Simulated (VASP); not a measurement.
## BaC2 under changes of volume

One of the cells (24.000 Å³/atom); the others are scaled copies at fixed shape and fractional positions:

```xyz
3
Lattice="-2.2181 2.2181 3.6586 2.2181 -2.2181 3.6586 2.2181 2.2181 -3.6586" Properties=species:S:1:pos:R:3 pbc="T T T"
Ba    0.0000    0.0000    0.0000
C     0.0000    0.0000    3.0219
C     0.0000    0.0000    4.2952
```

The cell comes from a database or a generator and needn't be the stable form of this composition.

| Quantity | Value |
| --- | --- |
| Program | VASP 6.6.1 |
| Functional | PBEsol |
| Potentials or basis | VASP PAW PBE potentials, release 64 (Ba_sv, C) |
| Cutoff | 520 eV |
| k mesh | 9 × 9 × 9 |
| Occupations | fermi-dirac, width 0.05 eV |
| Spin | no spin polarisation |

```tsv
volume (Å³/atom)	energy over the lowest point (meV/atom)	pressure (GPa)	gap on the mesh (eV)	largest force (eV/Å)
22.118	6.53	2.7	1.39	1.898
22.589	1.01	1.1	1.44	1.241
23.059	0.00	-0.4	1.50	0.623
24.000	?	?	?	?
24.471	19.80	-4.0	1.63	1.015
24.942	32.81	-4.9	1.67	1.496
```

What does the run at 24.000 Å³/atom give?

Energy over the lowest point 9.78 meV/atom; pressure -2.9 GPa; gap on the mesh 1.59 eV; largest force 0.503 eV/Å.

Worked out: A Birch-Murnaghan fit of order 3 (a polynomial in V^(-2/3)) to the other rows has its minimum at 22.93 Å³/atom with B0 = V·E''(V) = 69 GPa and B' = 4.1 at fixed shape and positions, which overstates the stiffness. It gives 9.77 meV/atom at 24.000 Å³/atom, against the run's 9.78, and -dE/dV = -2.9 GPa, against -2.9. A straight line through the other rows of the gap, of slope 2.33 eV per unit of ln V, gives 1.58 eV, against the run's 1.59.

Energies are extrapolated to zero smearing.

Time and hardware: 6 timed runs behind this (PBEsol equation of state; inputs of 3 atoms) took 41 to 49 s of wall time each (median 47 s), on one MPI rank of Intel Xeon 6975P-C (Granite Rapids). Launch command: `mpirun -np 1 vasp_std > vasp.out`. The hosts were shared, so the times are rough.
